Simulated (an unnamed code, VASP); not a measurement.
**SnBr2: VASP beside the unnamed code**

Aim: how closely do two programs agree when they are given the same cell, functional and k mesh? The cell comes out of the VASP series on this material, whose earlier steps may have relaxed, scaled or displaced it; both programs get it as it stands.

Method: plane waves, with VASP 6.6.1 beside it; band structure at PBEsol, spin-orbit coupling, single point at PBEsol, spin-orbit coupling and band structure at PBEsol, in the unnamed code.

## Step 1: Set-up

Symmetry: P-3m1, No. 164, trigonal system. Conventional cell: a = 4.330 Å, b = 4.330 Å, c = 6.560 Å, α = 90.00°, β = 90.00°, γ = 120.00°. Nearest to Sn lie 6 Br at 2.99 Å. Nearest to Br lie 3 Sn at 2.99 Å. Farther neighbours and most contacts between anions are not listed.

## Step 2: unnamed code: band structure, PBEsol, spin-orbit coupling

The unnamed code runs on its fully relativistic PAW (standard-fr) files.

The same path points are solved in both programs, so levels can be compared one by one.

input.yaml

```yaml
crystal:
  lattice:
    - [4.329809804, 0.0, 0.0]
    - [-2.164904902, 3.749725283, 0.0]
    - [0.0, 0.0, 6.559905]
  atoms:
    - { symbol: Sn, position: [0.0, 0.0, 0.5] }
    - { symbol: Br, position: [0.666666667, 0.333333333, 0.250509944] }
    - { symbol: Br, position: [0.333333333, 0.666666667, 0.749490056] }
hamiltonian:
  xc: pbesol
  pseudopotentials: { kind: paw_fr }
magnetization:
  noncollinear: true
  spin_orbit: true
kpoints:
  mp_grid: { grid: [8, 8, 4] }
  band_path:
    path:
      - [0.0, 0.0, 0.0]
      - [0.13333, 0.0, 0.0]
      - [0.3, 0.0, 0.0]
      - [0.46667, 0.0, 0.0]
      - [0.46667, 0.06667, 0.0]
      - [0.41111, 0.17778, 0.0]
      - [0.35556, 0.28889, 0.0]
      - [0.28889, 0.28889, 0.0]
      - [0.17778, 0.17778, 0.0]
      - [0.06667, 0.06667, 0.0]
      - [0.0, 0.0, 0.03333]
      - [0.0, 0.0, 0.2]
      - [0.0, 0.0, 0.36667]
      - [0.0, 0.0, 0.5]
      - [0.16667, 0.0, 0.5]
      - [0.3, 0.0, 0.5]
      - [0.46667, 0.0, 0.5]
      - [0.46667, 0.06667, 0.5]
      - [0.41111, 0.17778, 0.5]
      - [0.35556, 0.28889, 0.5]
      - [0.33333, 0.33333, 0.5]
      - [0.28889, 0.28889, 0.5]
      - [0.17778, 0.17778, 0.5]
      - [0.06667, 0.06667, 0.5]
      - [0.5, 0.0, 0.46667]
      - [0.5, 0.0, 0.3]
      - [0.5, 0.0, 0.13333]
      - [0.33333, 0.33333, 0.0]
      - [0.33333, 0.33333, 0.16667]
      - [0.33333, 0.33333, 0.33333]
      - [0.33333, 0.33333, 0.5]
    npoints: 1
scf:
  occupations: { method: gaussian, width: 0.02 }
  n_extra_bands: 14
output:
  forces: true
  stress: true
  eigenvalues: true
  write_density: true
  write_potential: true
  elf: true
  volumetric_format: npy
```

On the command line:

```sh
$ dft run input.yaml --threads 2 --pin off --max-ram 4608MiB --backend cpu --events-out ev --progress --plain --runs-dir out
```

Numbers of over 12 decimals in the logs are rounded to 6 here.

What it wrote:

```text
scf.n_extra_bands = 14 over 28 filled bands (N_el = 28.0): the run solves 42 bands
Engine: dft, aarch64-unknown-linux-gnu
Pseudopotentials: kind: paw_fr
Pseudopotential: Sn, paw_fr, valence charge 14, recommended cutoff 420 eV (normal), Sn.paw#standard-fr
Pseudopotential: Br, paw_fr, valence charge 7, recommended cutoff 420 eV (normal), Br.paw#standard-fr
Functional definition: PBEsol
  exchange = pbesol_x
  correlation = pbesol_c
non-collinear run that drives no moment, with spin-orbit: no starting moment large enough to seed its density (crystal.atoms[].spin), no starting occupations that ask for one, no magnetisation constraint and no magnetic field, so the semilocal B_xc is pinned to zero
Crystal: 3 atoms, lattice volume = 106.504 Å³
Basis set: ecut = 420 eV, 2055 PW (Γ), exchange–correlation on 60×60×90 points (8 copies of the dense FFT grid, shifted against one another)
Bands: 42, of which v1, the nominal top of the filled ones, is band 28 counted from 1 (27 counted from 0)
Symmetry: 12 space group operations + 12 with time reversal
Magnetic group: BNS 164.86 (UNI 1316), of the structure as read, at distance tolerance 4.7e-5 Å
k-points: 35 of 256
Projection manifold: j_resolved (fully-relativistic pseudo-atomic orbitals)
Non-local potential: Sn, projectors of the file, l = 0: 2, l = 1: 4, l = 2: 4, l = 3: 4
Non-local potential: Br, projectors of the file, l = 0: 2, l = 1: 4, l = 2: 4
PAW form: soft (Blöchl's): semilocal exchange-correlation on the pseudo side does not see the compensation charge
PAW frozen core: Sn, regenerated for the run's functional, and the local potential with it (the file was generated under x = pbe(κ = 0.804, μ = 0.219515), c = pbe(β = 0.066725))
PAW frozen core: Br, regenerated for the run's functional, and the local potential with it (the file was generated under x = pbe(κ = 0.804, μ = 0.219515), c = pbe(β = 0.066725))
PAW one-centre angular grid: Sn, 590 points (default); XC on 64 Gauss nodes
PAW one-centre angular grid: Br, 110 points (default); XC on 64 Gauss nodes
Initial density: superposition of atomic densities (chi_scale 0.1, normalization cell, long waves kept (reshape's long-wave potential 0.15 eV rms))
Initial wavefunctions: pseudopotential atomic-orbital guess
Functional: x = pbesol(κ = 0.804, μ = 0.123457), c = pbesol(β = 0.046)
SCF iter   1: F=—  HF=-11428.186717 eV  |F-HF|=—  |Δ(HF+E_count)|=         —  Δρ=2.33e-2  dr2=1.62e0  dr2_m=0.00e0 (ungated)  ethr=3.10e-3  |M|=0.00e0 ∫|m|=0.00e0 μB  |m|>n=0.0e0 m-floor=0.0e0 τ_xc=0.0e0  β_m=0.30  ⟨swp⟩=9.7  Hψ=4212  notcnv=0  defer=64
preconditioner: auto → Resta (q_TF=auto, 2.184 Å⁻¹)  ε∞=2.9  [insulator: Δε(μ)=1.359 eV  Ē_g=11.089 eV  σ=0.020 eV  W_gap=1.00  n_scr=22 (ndim 8)  ℏωp=15.3 eV  f_vac=0.074  D(μ)=0.00/eV (n_scr^D=0)  ε∞_Penn≈2.9]
spin=Noncollinear: Resta preconditioning applied to the charge; magnetization (m_x, m_y, m_z) channels mix plain (no charge-response kernel on spin).
SCF iter   2: F=—  HF=-11427.820029 eV  |F-HF|=—  |Δ(HF+E_count)|=   3.67e-1  Δρ=1.31e-2  dr2=4.43e-1  dr2_m=0.00e0 (ungated)  ethr=3.10e-3  |M|=0.00e0 ∫|m|=0.00e0 μB  |m|>n=0.0e0 m-floor=0.0e0 τ_xc=0.0e0  β_m=0.45  ⟨swp⟩=2.7  Hψ=1248  notcnv=0  defer=266
SCF iter   3: F=—  HF=-11427.698548 eV  |F-HF|=—  |Δ(HF+E_count)|=   1.21e-1  Δρ=4.11e-3  dr2=2.00e-2  dr2_m=0.00e0 (ungated)  ethr=1.58e-3  |M|=0.00e0 ∫|m|=0.00e0 μB  |m|>n=0.0e0 m-floor=0.0e0 τ_xc=0.0e0  β_m=0.70  ⟨swp⟩=3.5  Hψ=1270  notcnv=0  defer=266
SCF iter   4: F=—  HF=-11427.696871 eV  |F-HF|=—  |Δ(HF+E_count)|=   1.68e-3  Δρ=6.66e-4  dr2=7.72e-4  dr2_m=0.00e0 (ungated)  ethr=7.13e-5  |M|=0.00e0 ∫|m|=0.00e0 μB  |m|>n=0.0e0 m-floor=0.0e0 τ_xc=0.0e0  β_m=0.73  ⟨swp⟩=2.5  Hψ=1324  notcnv=0  defer=266
SCF iter   5: F=—  HF=-11427.697307 eV  |F-HF|=—  |Δ(HF+E_count)|=   4.36e-4  Δρ=2.21e-4  dr2=6.65e-5  dr2_m=0.00e0 (ungated)  ethr=2.76e-6  |M|=0.00e0 ∫|m|=0.00e0 μB  |m|>n=0.0e0 m-floor=0.0e0 τ_xc=0.0e0  β_m=0.86  ⟨swp⟩=2.5  Hψ=1001  notcnv=0  defer=266
SCF iter   6: F=—  HF=-11427.697507 eV  |F-HF|=—  |Δ(HF+E_count)|=   2.00e-4  Δρ=3.61e-5  dr2=2.01e-6  dr2_m=0.00e0 (ungated)  ethr=2.38e-7  |M|=0.00e0 ∫|m|=0.00e0 μB  |m|>n=0.0e0 m-floor=0.0e0 τ_xc=0.0e0  β_m=0.93  ⟨swp⟩=2.0  Hψ=906  notcnv=0  defer=266
SCF iter   7: F=—  HF=-11427.697516 eV  |F-HF|=—  |Δ(HF+E_count)|=   9.72e-6  Δρ=9.83e-6  dr2=1.96e-7  dr2_m=0.00e0 (ungated)  ethr=7.16e-9  |M|=0.00e0 ∫|m|=0.00e0 μB  |m|>n=0.0e0 m-floor=0.0e0 τ_xc=0.0e0  β_m=0.97  ⟨swp⟩=2.0  Hψ=917  notcnv=0  defer=266
SCF iter   8: F=-11427.697517 eV  HF=-11427.697517 eV  |F-HF|=3.83e-8  |Δ(HF+E_count)|=   7.57e-7  Δρ=3.30e-6  dr2=1.45e-8  dr2_m=0.00e0 (ungated)  ethr=3.57e-10  |M|=0.00e0 ∫|m|=0.00e0 μB  |m|>n=0.0e0 m-floor=0.0e0 τ_xc=0.0e0  ⟨swp⟩=19.4  Hψ=6453  notcnv=0
SCF 1 converged in 8 iterations: F = -11427.697517 eV  dr2 = 1.45e-8
  greatest PAW one-centre occupation: 0.993 electrons in one spin orbital (limit 2), on the Sn atom at site 0 (counted from 0), in its partial waves of l = 2
NSCF: frozen V_eff on 31 k-points
SCF converged after 8 iterations
Magnetization: |M| = 0.0000 μB,  M = (+0.0000, +0.0000, +0.0000) μB
Absolute magnetization: 0.0000 μB (∫|m|)
  site 0: m = (+0.0000, +0.0000, +0.0000) μB, |m| = 0.0000 μB  (R = 1.23 Å)
  site 1: m = (+0.0000, +0.0000, +0.0000) μB, |m| = 0.0000 μB  (R = 1.23 Å)
  site 2: m = (+0.0000, +0.0000, +0.0000) μB, |m| = 0.0000 μB  (R = 1.23 Å)
Free energy (F): -11427.697517 eV
Harris-Foulkes:  -11427.697517 eV  (|F-HF|=3.83e-8)
Internal energy: -11427.697517 eV  (E = F + TS)
E sigma→0 (E₀):  -11427.697517 eV
Fermi energy:    4.003913 eV
--- Per-component energies (eV) ---
  E_band       = -212.617345
  E_kinetic    = 450.358535
  E_local      = -1982.657202  (includes V_loc(G=0)·N_el)
  E_nonlocal   = 109.848923
  E_hartree    = 941.418892
  E_xc         = -902.501701
  E_vxc        = -303.994554  (∫ρ·V_xc dr)
  E_paw        = -8468.192981  (= ΣΔE_a)
  E_vpaw       = -369.008250  (= ΣTr[D̂ρ^β])
  E_aug_tail   = -0.000001  (compensation charges beyond the density's cutoff)
  E_ewald      = -1576.445110
  E_core_change = 0.473128  (= ΣΔE_core)
  E_smearing   = -0.000000  (= −TS)
  E_closure    = 0.000000  (closes the sum)
  Σ components = -11427.697517   (vs F -11427.697517, Δ=0.00e0)
--- Forces (eV/Å), atoms counted from 1 ---
  atom   1  Sn     0.00000000    -0.00000000     0.00000000
  atom   2  Br     0.00000000     0.00000000     0.00086667
  atom   3  Br     0.00000000    -0.00000000    -0.00086667
  max |Σ_I F_I| component: 1.23e-31 eV/Å
--- Stress (GPa, compression-positive) ---
       -0.380333       0.000000       0.000000
       -0.000000      -0.380333       0.000000
        0.000000       0.000000      -0.085780
  P = ⅓ Tr σ = -0.2821 GPa (-2.821 kbar)
--- Band table (eV; the first three rows and the last of 35) ---
  k-point 0: bands = [... 24 lower, 1.8549, 1.8549, 2.0366, 2.0366, 5.1051, 5.1051, 6.4625, 6.4625, ... 10 higher]
  k-point 1: bands = [... 24 lower, 1.5690, 1.5690, 2.5978, 2.5978, 5.0045, 5.0045, 6.4010, 6.4010, ... 10 higher]
  k-point 2: bands = [... 24 lower, 1.6033, 1.6033, 2.9003, 2.9003, 4.8906, 4.8906, 6.3415, 6.3415, ... 10 higher]
  k-point 34: bands = [... 24 lower, 1.6405, 1.6405, 3.1168, 3.1168, 6.5554, 6.5554, 6.8719, 6.8719, ... 10 higher]
```

It took 51 s on 2 threads of Arm Neoverse N1, shared host; peak memory 0.62 GiB.

## Step 3: VASP: band structure, PBEsol, spin-orbit coupling

The same cell, functional, mesh and smearing now go to VASP, with its own data sets and cutoff.

Lines of VASP's logs that name or quote its potential files are left out.

INCAR

```
SYSTEM = SnBr2
PREC = Accurate
ENCUT = 400
EDIFF = 1E-06
NELM = 100
ISMEAR = 0
SIGMA = 0.02
LREAL = .FALSE.
ALGO = Normal
GGA = PS
LNONCOLLINEAR = .TRUE.
MAGMOM = 0 0 0 0 0 0 0 0 0
NBANDS = 40
GGA_COMPAT = .FALSE.
LASPH = .TRUE.
LSORBIT = .TRUE.
LORBIT = 11
LWAVE = .FALSE.
LCHARG = .FALSE.
KPAR = 4
ISIF = 2
```

POSCAR

```
SnBr2
1.0
    4.3298098040      0.0000000000      0.0000000000
   -2.1649049020      3.7497252830      0.0000000000
    0.0000000000      0.0000000000      6.5599050000
Sn Br
1 2
Direct
    0.0000000000      0.0000000000      0.5000000000
    0.6666666670      0.3333333330      0.2505099440
    0.3333333330      0.6666666670      0.7494900560
```

KPOINTS

```
Automatic mesh
0
Gamma
8 8 4
0 0 0
```

KPOINTS_OPT

```
Line mode
16
Line-mode
Reciprocal
  0.00000000   0.00000000   0.00000000 GAMMA
  0.50000000   0.00000000   0.00000000 M

  0.50000000   0.00000000   0.00000000 M
  0.33333333   0.33333333   0.00000000 K

  0.33333333   0.33333333   0.00000000 K
  0.00000000   0.00000000   0.00000000 GAMMA

  0.00000000   0.00000000   0.00000000 GAMMA
  0.00000000   0.00000000   0.50000000 A

  0.00000000   0.00000000   0.50000000 A
  0.50000000   0.00000000   0.50000000 L

  0.50000000   0.00000000   0.50000000 L
  0.33333333   0.33333333   0.50000000 H

  0.33333333   0.33333333   0.50000000 H
  0.00000000   0.00000000   0.50000000 A

  0.50000000   0.00000000   0.50000000 L
  0.50000000   0.00000000   0.00000000 M

  0.33333333   0.33333333   0.00000000 K
  0.33333333   0.33333333   0.50000000 H
```

PAW data sets: Sn_d and Br (PBE family, release 64).

On the command line:

```sh
$ mpirun -np 4 vasp_ncl
```

What it wrote:

```text
[banner, memory and clock lines left out]
running    4 mpi-ranks, on    1 nodes
 distrk:  each k-point on    1 cores,    4 groups
 distr:  one band on    1 cores,    1 groups

 POSCAR found type information on POSCAR SnBr
 POSCAR found :  2 types and       3 ions
|                                                                             |
|               ----> ADVICE to this user running VASP <----                  |
|                                                                             |
|     You enforced a specific xc type in the INCAR file but a different       |
|     [... a line on the potential file left out ...]
|     I HOPE YOU KNOW WHAT YOU ARE DOING!                                     |
|                                                                             |

 LDA part: xc-table for (Slater+PW92), standard interpolation
 POSCAR, INCAR and KPOINTS ok, starting setup
 FFT: planning ... GRIDC
 FFT: planning ... GRID_SOFT
 FFT: planning ... GRID
 WAVECAR not read
 entering main loop
       N       E                     dE             d eps       ncg     rms          rms(c)
DAV:   1     0.250266676790E+03    0.25027E+03   -0.10845E+04  2888   0.126E+03
DAV:   2     0.281660601229E+02   -0.22210E+03   -0.21188E+03  3040   0.353E+02
DAV:   3    -0.871279537595E+01   -0.36879E+02   -0.36107E+02  3360   0.143E+02
DAV:   4    -0.104610967951E+02   -0.17483E+01   -0.17403E+01  3312   0.367E+01
DAV:   5    -0.105045942758E+02   -0.43497E-01   -0.43489E-01  3624   0.583E+00    0.475E+00
DAV:   6    -0.102460437058E+02    0.25855E+00   -0.33648E-01  3864   0.492E+00    0.270E+00
DAV:   7    -0.102376998446E+02    0.83439E-02   -0.13210E-01  3664   0.208E+00    0.116E+00
DAV:   8    -0.102388385854E+02   -0.11387E-02   -0.94443E-03  3264   0.780E-01    0.569E-01
DAV:   9    -0.102396688363E+02   -0.83025E-03   -0.20750E-03  3288   0.425E-01    0.111E-01
DAV:  10    -0.102398006747E+02   -0.13184E-03   -0.32204E-04  3448   0.178E-01    0.447E-02
DAV:  11    -0.102398643898E+02   -0.63715E-04   -0.10312E-04  3312   0.647E-02    0.163E-02
DAV:  12    -0.102398668635E+02   -0.24737E-05   -0.69272E-06  3432   0.169E-02    0.644E-03
DAV:  13    -0.102398675175E+02   -0.65403E-06   -0.55875E-07  2232   0.574E-03
   1 F= -.10239868E+02 E0= -.10239868E+02  d E =-.326250E-19  mag=    -0.0000    -0.0000    -0.0000
 Start KPOINTS_OPT (optional k-point list driver)
k-point batch [1-35\144]
       N       E                     dE             ncg
DAV:   1    -0.309392118977E+03   -0.18727E+05     2928
DAV:   2    -0.801327019506E+04   -0.77039E+04     3008
DAV:   3    -0.926849062181E+04   -0.12552E+04     3440
DAV:   4    -0.932641169010E+04   -0.57921E+02     3320
DAV:   5    -0.932778405530E+04   -0.13724E+01     3456
DAV:   6    -0.932782473575E+04   -0.40680E-01     3720
DAV:   7    -0.932782615227E+04   -0.14165E-02     3752
DAV:   8    -0.932782618562E+04   -0.33346E-04     3448
DAV:   9    -0.932782618622E+04   -0.60368E-06     1952
[...]
k-point batch [141-144\144]
       N       E                     dE             ncg
DAV:   1     0.206634678053E+05   -0.30803E+04      344
DAV:   2     0.198015206144E+05   -0.86195E+03      336
DAV:   3     0.196641093411E+05   -0.13741E+03      392
DAV:   4     0.196582304719E+05   -0.58789E+01      400
DAV:   5     0.196580991497E+05   -0.13132E+00      408
DAV:   6     0.196580957531E+05   -0.33966E-02      416
DAV:   7     0.196580956347E+05   -0.11837E-03      400
DAV:   8     0.196580956288E+05   -0.59056E-05      424
DAV:   9     0.196580956288E+05   -0.41669E-07      224
```

From OUTCAR (step 3):

```text
ion  position               nearest neighbor table
   1  0.000  0.000  0.500-   2 2.99   3 2.99   3 2.99   2 2.99   2 2.99   3 2.99
   2  0.667  0.333  0.251-   1 2.99   1 2.99   1 2.99
   3  0.333  0.667  0.749-   1 2.99   1 2.99   1 2.99

  LATTYP: Found a hexagonal cell.
 ALAT       =     4.3298098040
 C/A-ratio  =     1.5150561565

 Subroutine GETGRP returns: Found 12 space group operations
 (whereof 12 operations were pure point group operations)

The static configuration has the point symmetry D_3d.

 Found     35 irreducible k-points:

   k-points           NKPTS =     35   k-points in BZ     NKDIM =     35   number of bands    NBANDS=     40

   dimension x,y,z NGX =    28 NGY =   28 NGZ =   48
   dimension x,y,z NGXF=    56 NGYF=   56 NGZF=   96

   ENCUT  =  400.0 eV  29.40 Ry    5.42 a.u.   7.06  7.06 10.70*2*pi/ulx,y,z

   NELECT =      28.0000    total number of electrons

 k-points in reciprocal lattice and weights: Automatic mesh
   0.00000000  0.00000000  0.00000000       0.004
   0.12500000  0.00000000  0.00000000       0.023
   0.25000000  0.00000000  0.00000000       0.023
   0.37500000  0.00000000  0.00000000       0.023
   0.50000000  0.00000000  0.00000000       0.012
   0.12500000  0.12500000  0.00000000       0.023
   0.25000000  0.12500000  0.00000000       0.047
   0.37500000  0.12500000  0.00000000       0.047
   0.25000000  0.25000000  0.00000000       0.023
[...]
0.25000000  0.25000000  0.50000000       0.023
   0.37500000  0.25000000  0.50000000       0.023

 average (electrostatic) potential at core
       1-104.8881       2 -63.6638       3 -63.6638

 E-fermi :   1.3252

 k-point     1 :       0.0000    0.0000    0.0000
  band No.  band energies     occupation
    ...
     24      -0.4066      1.00000
     25      -0.0591      1.00000
     26      -0.0591      1.00000
     27       0.1219      1.00000
     28       0.1219      1.00000
     29       3.1962      0.00000
     30       3.1962      0.00000
     31       4.5577      0.00000
     32       4.5577      0.00000
     33       4.9485      0.00000
    ...

 k-point     2 :       0.1250    0.0000    0.0000
  band No.  band energies     occupation
    ...
     24      -0.4402      1.00000
     25      -0.0808      1.00000
     26      -0.0808      1.00000
     27       0.6739      1.00000
     28       0.6739      1.00000
     29       3.5649      0.00000
     30       3.5649      0.00000
     31       4.4179      0.00000
     32       4.4179      0.00000
     33       4.9337      0.00000
    ...

 k-point     3 :       0.2500    0.0000    0.0000
  band No.  band energies     occupation
    ...
     24      -0.4707      1.00000
     25      -0.1586      1.00000
     26      -0.1586      1.00000
     27       1.0072      1.00000
     28       1.0072      1.00000
     29       3.8106      0.00000
     30       3.8106      0.00000
     31       4.8082      0.00000
     32       4.8082      0.00000
     33       5.1645      0.00000
    ...

  Total       -0.2660228     -0.2660228     -0.0739967      0.0000000      0.0000000      0.0000000
  in kB       -4.0018756     -4.0018756     -1.1131594      0.0000000      0.0000000      0.0000000
  external PRESSURE =      -3.0389702 kB  Pullay stress =       0.0000000 kB

  energy-cutoff  :      400.00
  volume of cell :      106.50
      direct lattice vectors                 reciprocal lattice vectors
     4.329809804  0.000000000  0.000000000     0.230957027  0.133343102  0.000000000
    -2.164904902  3.749725283  0.000000000     0.000000000  0.266686204  0.000000000
     0.000000000  0.000000000  6.559905000     0.000000000  0.000000000  0.152441232

 POSITION                                       TOTAL-FORCE (eV/Angst)
 -----------------------------------------------------------------------------------
      0.00000      0.00000      3.27995         0.000000      0.000000      0.000000
      2.16490      1.24991      1.64332         0.000000      0.000000     -0.005051
     -0.00000      2.49982      4.91658        -0.000000      0.000000      0.005051
 -----------------------------------------------------------------------------------
    total drift:                               -0.000000      0.000000      0.000000

  FREE ENERGIE OF THE ION-ELECTRON SYSTEM (eV)
  ---------------------------------------------------
  free  energy   TOTEN  =       -10.2398675175 eV

  energy  without entropy=      -10.2398675175  energy(sigma->0) =      -10.23986752

 Spin-Orbit-Coupling matrix elements
 Ion:    1  E_soc:     -0.0733052
 Ion:    2  E_soc:     -0.0575149
 Ion:    3  E_soc:     -0.0575149

 total charge
# of ion       s       p       d       tot
------------------------------------------
    1        1.460   0.530   9.991  11.981
    2        1.611   3.191   0.013   4.814
    3        1.611   3.191   0.013   4.814
--------------------------------------------------
tot          4.682   6.911  10.016  21.610

 magnetization (x)
# of ion       s       p       d       tot
------------------------------------------
    1       -0.000   0.000   0.000  -0.000
    2       -0.000   0.000   0.000   0.000
    3       -0.000   0.000   0.000  -0.000
--------------------------------------------------
tot         -0.000   0.000   0.000   0.000

 magnetization (y)
# of ion       s       p       d       tot
------------------------------------------
    1        0.000   0.000   0.000   0.000
    2       -0.000   0.000   0.000  -0.000
    3       -0.000   0.000   0.000  -0.000
--------------------------------------------------
tot         -0.000   0.000   0.000  -0.000

 magnetization (z)
# of ion       s       p       d       tot
------------------------------------------
    1       -0.000   0.000  -0.000  -0.000
    2        0.000   0.000   0.000   0.000
    3        0.000   0.000   0.000   0.000
--------------------------------------------------
tot         -0.000   0.000  -0.000  -0.000

[... 3 further parts left out ...]
```

The run ends at a pressure of -0.30 GPa, with forces up to 0.0051 eV/Å.

(Continued in part 2 of 2.)

[Lines on the potential files, build, host, timing and source positions are cut from VASP's logs without a mark.]

[Logs are printed without paths, hosts, clocks, repeated set-up lines and the standing remarks that a program may print on its own settings, such as how far it seeks lower states.]

[Hosts, paths, dates, database ids (printed as entryN), source tags and the programs' standing remarks are cut or masked in the printed files.]
